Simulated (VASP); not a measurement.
# Nb3Pd (Cmmm) in VASP: further runs

Nb3Pd is run at these levels: PBEsol; tasks: single point.

All numbers are computed with VASP 6.6.1; they aren't measurements. Logs are shortened: lines on timing, memory, paths and dates and some standing lists are left out, and cuts for length are marked.

### 1 The cell of the first run

It takes space group Cmmm (No. 65, orthorhombic). Conventional cell: a = 3.445 Å, b = 4.435 Å, c = 9.077 Å, α = 90.00°, β = 90.00°, γ = 90.00°. Pd (site symmetry mmm) has 8 Nb at 2.78 to 3.11 Å and 6 Pd at 2.81 to 3.45 Å within 3.7 Å. Within 3.7 Å of Nb (site symmetry mm2) lie 4 Pd at 2.78 to 3.11 Å and 10 Nb at 2.81 to 3.45 Å. Within 3.7 Å of Nb (site symmetry mmm) lie 14 Nb at 2.81 to 3.45 Å.

### 2 Single point, PBEsol

The input, INCAR:

```
ALGO     = Fast           # electronic algorithm
EDIFF    = 1E-6           # SCF threshold, eV
ENCUT    = 520            # plane-wave cutoff, eV
GGA      = PS             # functional
ISIF     = 2              # what is computed and relaxed
ISMEAR   = -1             # smearing method
LASPH    = True           # aspherical terms in the spheres
LCHARG   = True           # write CHGCAR
LELF     = True           # ELF
LREAL    = False          # projectors in reciprocal space
LVHAR    = True         
LWAVE    = False          # write WAVECAR
NBANDS   = 32             # bands
NELM     = 80             # most SCF steps
PREC     = Accurate       # precision mode
SIGMA    = 0.05           # smearing width, eV
```

The input, KPOINTS:

```
k-points
0
Gamma
  10 10 3
```

The input, POSCAR:

```
Nb3Pd
1.0
    1.7225924500     -2.2173624700      0.0000000000
    1.7225924500      2.2173624700      0.0000000000
    0.0000000000      0.0000000000      9.0767139700
Pd Nb
1 3
Direct
    0.0000000000      0.0000000000      0.0000000000
    0.5000000000      0.5000000000      0.2397943000
    0.0000000000      0.0000000000      0.5000000000
    0.5000000000      0.5000000000      0.7602057000
```

Potentials or basis: VASP PAW PBE potentials, release 64 (Pd, Nb_sv).

Started as:

```console
$ cat potpaw_PBE.64/Pd/POTCAR potpaw_PBE.64/Nb_sv/POTCAR > POTCAR
$ mpirun -np 1 vasp_std > vasp.out
```

OUTCAR:

```text
EDIFF = 1E-6
   ENCUT = 520
   GGA = PS
   ISIF = 2
   ISMEAR = -1
   LASPH = True
   LREAL = False
   NELM = 80
   PREC = Accurate

 ion  position               nearest neighbor table
   1  0.000  0.000  0.000-   2 2.78   4 2.78   2 2.78   4 2.78   2 3.11   4 3.11   2 3.11   4 3.11

   2  0.500  0.500  0.240-   1 2.78   1 2.78   3 2.92   3 2.92   1 3.11   1 3.11
   3  0.000  0.000  0.500-   2 2.92   4 2.92   2 2.92   4 2.92
   4  0.500  0.500  0.760-   1 2.78   1 2.78   3 2.92   3 2.92   1 3.11   1 3.11

  LATTYP: Found a base centered orthorhombic cell.
 ALAT       =     3.4451849000
 B/A-ratio  =     1.2872240732
 C/A-ratio  =     2.6346086592

  Lattice vectors:

 A1 = (   1.7225924500,  -2.2173624700,   0.0000000000)
 A2 = (   1.7225924500,   2.2173624700,   0.0000000000)
 A3 = (   0.0000000000,   0.0000000000,   9.0767139700)

Analysis of symmetry for initial positions (statically):
=====================================================================
 Subroutine PRICEL returns:
 Original cell was already a primitive cell.

 Routine SETGRP: Setting up the symmetry group for a
 base centered orthorhombic supercell.

 Subroutine GETGRP returns: Found  8 space group operations
 (whereof  8 operations were pure point group operations)
 out of a pool of  8 trial point group operations.

The static configuration has the point symmetry D_2h.

Analysis of symmetry for dynamics (positions and initial velocities):
=====================================================================
 Subroutine PRICEL returns:
 Original cell was already a primitive cell.

 Routine SETGRP: Setting up the symmetry group for a
 base centered orthorhombic supercell.

 Subroutine GETGRP returns: Found  8 space group operations
 (whereof  8 operations were pure point group operations)
 out of a pool of  8 trial point group operations.

The dynamic configuration has the point symmetry D_2h.

 Subroutine INISYM returns: Found  8 space group operations
 (whereof  8 operations are pure point group operations),
 and found     1 'primitive' translations

----------------------------------------------------------------------------------------

                                     Primitive cell

  volume of cell :      69.3390

  direct lattice vectors                    reciprocal lattice vectors
     1.722592450 -2.217362470  0.000000000     0.290260183 -0.225493128  0.000000000
     1.722592450  2.217362470  0.000000000     0.290260183  0.225493128  0.000000000
     0.000000000  0.000000000  9.076713970     0.000000000  0.000000000  0.110172030

  length of vectors
     2.807849902  2.807849902  9.076713970     0.367556968  0.367556968  0.110172030

  position of ions in fractional coordinates (direct lattice)
     0.000000000  0.000000000  0.000000000
     0.500000000  0.500000000  0.239794300
     0.000000000  0.000000000  0.500000000
     0.500000000  0.500000000  0.760205700

  ion indices of the primitive-cell ions
   primitive index   ion index
                 1           1
                 2           2
                 3           3
                 4           4

----------------------------------------------------------------------------------------

 KPOINTS: k-points

Automatic generation of k-mesh.
 Grid dimensions read from file:
 generate k-points for:   10   10    3

 Generating k-lattice:

  Cartesian coordinates                     Fractional coordinates (reciprocal lattice)
     0.029026018 -0.022549313  0.000000000     0.100000000  0.000000000  0.000000000
     0.029026018  0.022549313  0.000000000     0.000000000  0.100000000  0.000000000
     0.000000000  0.000000000  0.036724010     0.000000000  0.000000000  0.333333333

  Length of vectors
     0.036755697  0.036755697  0.036724010

  Shift w.r.t. Gamma in fractional coordinates (k-lattice)
     0.000000000  0.000000000  0.000000000

 Subroutine IBZKPT returns following result:
 ===========================================

 Found     62 irreducible k-points:

 Following reciprocal coordinates:
            Coordinates               Weight
  0.000000  0.000000  0.000000      1.000000
  0.100000 -0.000000  0.000000      4.000000
  0.200000 -0.000000  0.000000      4.000000
  0.300000  0.000000  0.000000      4.000000
  0.400000 -0.000000  0.000000      4.000000
  0.500000 -0.000000  0.000000      2.000000
[... 16 lines left out ...]
  0.300000  0.300000  0.000000      2.000000
  0.400000  0.300000  0.000000      4.000000
 [... further k-points ...]
   k-points           NKPTS =     62   k-points in BZ     NKDIM =     62   number of bands    NBANDS=     32
   number of dos      NEDOS =    301   number of ions     NIONS =      4
   total plane-waves  NPLWV =  40320
   dimension x,y,z NGX =    24 NGY =   24 NGZ =   70
   dimension x,y,z NGXF=    48 NGYF=   48 NGZF=  140
   ions per type =               1   3
   NGX,Y,Z   is equivalent  to a cutoff of  14.21, 14.21, 12.82 a.u.
   NGXF,Y,Z  is equivalent  to a cutoff of  28.42, 28.42, 25.64 a.u.
 SYSTEM =  unknown system
   PREC   = accura    normal or accurate (medium, high low for compatibility)
   ISTART =      0    job   : 0-new  1-cont  2-samecut
   ICHARG =      2    charge: 1-file 2-atom 10-const
   ISPIN  =      1    spin polarized calculation?
   LNONCOLLINEAR =      F non collinear calculations
   LSORBIT =      F    spin-orbit coupling
   LASPH  =      T    aspherical Exc in radial PAW
   ENCUT  =  520.0 eV  38.22 Ry    6.18 a.u.   5.22  5.22 16.88*2*pi/ulx,y,z
   NELM   =     80;   NELMIN=  2; NELMDL= -5     # of ELM steps
   EDIFF  = 0.1E-05   stopping-criterion for ELM
   LREAL  =      F    real-space projection
   EDIFFG = 0.1E-04   stopping-criterion for IOM
   NSW    =      0    number of steps for IOM
   IBRION =     -1    ionic relax: 0-MD 1-quasi-New 2-CG
   NFREE  =      0    steps in history (QN), initial steepest desc. (CG)
   ISIF   =      2    stress and relaxation
   ISYM   =      2    0-nonsym 1-usesym 2-fastsym
   POTIM  = 0.5000    time-step for ionic-motion
   TEBEG  =    0.0;   TEEND  =   0.0 temperature during run
   PSTRESS=    0.0 pullay stress
   NELECT =      49.0000    total number of electrons
   NUPDOWN=      -1.0000    fix difference up-down
   EMIN   =  10.00;   EMAX   =-10.00  energy-range for DOS
   EFERMI =   0.00;   METHOD = LEGACY
   ISMEAR =    -1;   SIGMA  =   0.05  broadening in eV -4-tet -1-fermi 0-gaus
   EFERMI_NEDOS =   21; number of points for ismear=-14 and -15
   IALGO  =     68    algorithm
   IMIX   =      4    mixing-type and parameters
     AMIX     =   0.40;   BMIX     =  1.00
     AMIX_MAG =   1.60;   BMIX_MAG =  1.00
  volume/ion in A,a.u.               =      17.33       116.98
  Fermi-wavevector in a.u.,A,eV,Ry     =   1.458190  2.755580 28.930329  2.126319
  Thomas-Fermi vector in A             =   2.574904
   LORBIT       =      0    0 simple, 1 ext, 2 COOP (PROOUT), +10 PAW based schemes
   GGA     = PS    functional components
   LHFCALC =     F    Hartree Fock is set to
   AEXX    =    0.0000 exact exchange contribution
   IVDW    =     0    specifies the selected vdW correction
   LEPSILON=     F    determine dielectric tensor
   LRPA    =     F    only Hartree local field effects (RPA)
 non-spin polarized calculation
 RMM-DIIS sequential band-by-band and
  energy-cutoff  :      520.00
  volume of cell :       69.34
 maximum number of plane-waves:      1884
 NGX is ok and might be reduce to    24
   NGX = 11   NGY = 11   NGZ = 33

 number of electron      49.0000000 magnetization

 Free energy of the ion-electron system (eV)
  ---------------------------------------------------
  ext. energy  EPLUGINS =         0.00000000
  ---------------------------------------------------
  free energy    TOTEN  =       -39.47038848 eV

  energy without entropy =      -39.44228529  energy(sigma->0) =      -39.45633688

 E-fermi :  10.8579     XC(G=0): -12.7474

 val. band max:       10.8481399058   @ k =   0.5000   0.3000   0.3333
 cond. band min:      10.8677651766   @ k =  -0.3000   0.2000   0.3333
 fundamental gap:      0.0196252708
 Fermi energy:        10.8579189499

 k-point     1 :       0.0000    0.0000    0.0000
  band No.  band energies     occupation
      1     -43.6941      2.00000
      2     -43.6778      2.00000
      3     -43.3313      2.00000
      4     -20.1045      2.00000
      5     -19.8406      2.00000
      6     -19.2966      2.00000
[... 24 lines left out ...]
     31      14.0732      0.00000
     32      14.4801      0.00000

 k-point     2 :       0.1000   -0.0000    0.0000
  band No.  band energies     occupation
      1     -43.6796      2.00000
      2     -43.6648      2.00000
      3     -43.3195      2.00000
      4     -20.0772      2.00000
      5     -19.8367      2.00000
      6     -19.3555      2.00000
[... 24 lines left out ...]
     31      13.8863      0.00000
     32      14.4001      0.00000

 k-point     3 :       0.2000   -0.0000    0.0000
  band No.  band energies     occupation
      1     -43.6415      2.00000
      2     -43.6305      2.00000
      3     -43.2888      2.00000
      4     -20.0083      2.00000
      5     -19.8418      2.00000
      6     -19.5980      2.00000
[... 24 lines left out ...]
     31      14.0117      0.00000
     32      14.1234      0.00000

 k-point     4 :       0.3000    0.0000    0.0000
  band No.  band energies     occupation
      1     -43.5936      2.00000
      2     -43.5877      2.00000
      3     -43.2505      2.00000
      4     -20.0218      2.00000
      5     -19.9346      2.00000
      6     -19.8697      2.00000
[... 654 lines left out ...]
     31      12.7048      0.00000
     32      12.7199      0.00000

 k-point    23 :       0.3000    0.3000    0.0000
  band No.  band energies     occupation
      1     -43.5014      2.00000
      2     -43.5013      2.00000
      3     -43.1693      2.00000
      4     -19.9406      2.00000
      5     -19.8819      2.00000
      6     -19.8664      2.00000
[... 24 lines left out ...]
     31      14.3615      0.00000
     32      14.5576      0.00000

 k-point    24 :       0.4000    0.3000    0.0000
  band No.  band energies     occupation
      1     -43.4727      2.00000
      2     -43.4718      2.00000
      3     -43.1387      2.00000
      4     -20.1076      2.00000
      5     -20.1007      2.00000
      6     -19.9321      2.00000
[... 24 lines left out ...]
     31      14.4790      0.00000
     32      14.7625      0.00000

 [... further k-points ...]

------------------------ aborting loop because EDIFF is reached ----------------------------------------

  FORCE on cell =-STRESS in cart. coord.  units (eV):
  Direction    XX          YY          ZZ          XY          YZ          ZX
  --------------------------------------------------------------------------------------
  -------------------------------------------------------------------------------------
  Total       -2.9352076     -3.1980772     -3.2621074      0.0000000      0.0000000      0.0000000
  in kB      -67.8221450    -73.8961228    -75.3756309      0.0000000      0.0000000      0.0000000
  external PRESSURE =     -72.3646329 kB  Pullay stress =       0.0000000 kB

 VOLUME and BASIS-vectors are now :
 -----------------------------------------------------------------------------
  energy-cutoff  :      520.00
  volume of cell :       69.34
      direct lattice vectors                 reciprocal lattice vectors
     1.722592450 -2.217362470  0.000000000     0.290260183 -0.225493128  0.000000000
     1.722592450  2.217362470  0.000000000     0.290260183  0.225493128  0.000000000
     0.000000000  0.000000000  9.076713970     0.000000000  0.000000000  0.110172030

 POSITION                                       TOTAL-FORCE (eV/Angst)
 -----------------------------------------------------------------------------------
      0.00000      0.00000      0.00000         0.000000      0.000000      0.000000
      1.72259      0.00000      2.17654         0.000000      0.000000     -0.015527
      0.00000      0.00000      4.53836         0.000000      0.000000      0.000000
      1.72259      0.00000      6.90017        -0.000000      0.000000      0.015527
 -----------------------------------------------------------------------------------
    total drift:                                0.000000     -0.000000     -0.000000

  FREE ENERGIE OF THE ION-ELECTRON SYSTEM (eV)
  ---------------------------------------------------
  free  energy   TOTEN  =       -39.4703884793 eV

  energy  without entropy=      -39.4422852884  energy(sigma->0) =      -39.45633688
```

Wall time 4.5 min (1 thread of Intel Xeon Platinum 8488C (Sapphire Rapids), shared host); peak memory 0.27 GiB.

Results:

| Quantity | Value |
| --- | --- |
| Free energy | -39.4704 eV |
| Pressure | -7.2 GPa |
| Largest force | 0.016 eV/Å |
| Band gap on the k mesh | zero (an odd number of electrons rules out a gap without spin polarisation) |

Forces in eV/Å, atoms in the order of the input:
```
Pd   0.000  0.000  0.000
Nb   0.000  0.000 -0.016
Nb   0.000  0.000  0.000
Nb   0.000  0.000  0.016
```

Caveat: the cell stands under tension; the PAW data sets were made with another functional, which shifts forces and pressure a little.

### 3 Single point, PBEsol (17.33 Å³/atom)

The input, INCAR:

```
SYSTEM = Nb3Pd
ALGO     = Fast           ! electronic algorithm
EDIFF    = 1E-6           ! SCF threshold, eV
ENCUT    = 520            ! plane-wave cutoff, eV
GGA      = PS             ! functional
ISIF     = 2              ! what is computed and relaxed
ISMEAR   = -1             ! smearing method
LASPH    = .TRUE.         ! aspherical terms in the spheres
LCHARG   = .TRUE.         ! write CHGCAR
LELF     = .TRUE.         ! ELF
LREAL    = .FALSE.        ! projectors in reciprocal space
LVHAR    = .TRUE.       
LWAVE    = .FALSE.        ! write WAVECAR
NBANDS   = 32             ! bands
NELM     = 80             ! most SCF steps
PREC     = Accurate       ! precision mode
SIGMA    = 0.05           ! smearing width, eV
```

The input, KPOINTS:

```
k-points
0
G
  10 10 3
  0 0 0
```

POSCAR is that of step 2.

Potentials or basis: VASP PAW PBE potentials, release 64 (Pd, Nb_sv).

Started as:

```console
$ cat potpaw_PBE.64/Pd/POTCAR potpaw_PBE.64/Nb_sv/POTCAR > POTCAR
$ mpirun -np 1 vasp_std > vasp.out
```

Wall time 4.5 min (1 thread of Intel Xeon Platinum 8488C (Sapphire Rapids), shared host); peak memory 0.27 GiB.

It converged, with:

* Free energy: -39.4704 eV
* Pressure: -7.2 GPa
* Largest force: 0.016 eV/Å
* Band gap on the k mesh: zero (an odd number of electrons rules out a gap without spin polarisation)

Forces on the atoms (eV/Å):
```
Pd   0.000  0.000  0.000
Nb   0.000  0.000 -0.016
Nb   0.000  0.000  0.000
Nb   0.000  0.000  0.016
```

Stress tensor (GPa, compression positive):
```
-6.78  0.00  0.00
 0.00 -7.39  0.00
 0.00  0.00 -7.54
```

Levels at points of the mesh, in eV from the Fermi level:
```csv
k point,band 22,band 23,band 24,band 25,band 26,band 27
"(0.00, 0.00, 0.00)",-1.62,-1.58,-0.65,-0.27,0.47,1.44
"(0.50, 0.00, 0.00)",-1.07,-1.05,-0.97,1.37,1.55,1.82
"(0.50, 0.50, 0.00)",-0.88,-0.52,-0.06,1.86,2.33,2.64
```

Caveat: the cell stands under tension; the PAW data sets were made with another functional, which shifts forces and pressure a little.

### 4 Single point, PBEsol (17.68 Å³/atom)

This run uses another cell than the first one, of 17.68 Å³/atom.

The input, INCAR:

```
PREC = Accurate ; ENCUT = 520
EDIFF = 1E-6 ; ISMEAR = -1
SIGMA = 0.05 ; LREAL = False
LASPH = True ; NELM = 60
ALGO = Fast ; ISIF = 2
LWAVE = False ; LCHARG = False
GGA = PS ; NBANDS = 32
```

The input, KPOINTS:

```
Automatic mesh
0
Gamma
  10 10 3
```

The input, POSCAR:

```
Nb3Pd
1.0
    1.7340006795     -2.2320474176      0.0000000000
    1.7340006795      2.2320474176      0.0000000000
    0.0000000000      0.0000000000      9.1368264104
Pd Nb
1 3
Direct
    0.0000000000      0.0000000000      0.0000000000
    0.5000000000      0.5000000000      0.2397943000
    0.0000000000      0.0000000000      0.5000000000
    0.5000000000      0.5000000000      0.7602057000
```

Started as:

```console
$ cat potpaw_PBE.64/Pd/POTCAR potpaw_PBE.64/Nb_sv/POTCAR > POTCAR
$ mpirun -np 1 vasp_std > vasp.out
```

Wall time 4.4 min (1 thread of Intel Xeon Platinum 8488C (Sapphire Rapids), shared host); peak memory 0.27 GiB.

Results (log left out):

```
Free energy            : -39.3953 eV
Pressure               : -10.4 GPa
Largest force          : 0.013 eV/Å
Band gap on the k mesh : zero (an odd number of electrons rules out a gap without spin polarisation)
```

Forces in eV/Å, atoms in the order of the input:
```
Pd   0.000  0.000  0.000
Nb   0.000  0.000 -0.013
Nb   0.000  0.000  0.000
Nb   0.000  0.000  0.013
```

Stress tensor (GPa, compression positive):
```
 -9.96   0.00   0.00
  0.00 -10.55   0.00
  0.00   0.00 -10.73
```

Levels at points of the mesh, in eV from the Fermi level:
```
           k point  band 20  band 21  band 22  band 23  band 24  band 25  band 26  band 27  band 28  band 29
(0.00, 0.00, 0.00)    -1.93    -1.89    -1.57    -1.54    -0.62    -0.25     0.47     1.41     1.94     2.38
(0.50, 0.00, 0.00)    -1.90    -1.83    -1.04    -1.01    -0.95     1.31     1.50     1.74     2.68     2.84
(0.50, 0.50, 0.00)    -2.04    -1.24    -0.85    -0.53    -0.04     1.83     2.27     2.58     2.81     3.73
```

Caveat: the cell stands under tension; the PAW data sets were made with another functional, which shifts forces and pressure a little.

(Continued in part 2 of 2.)
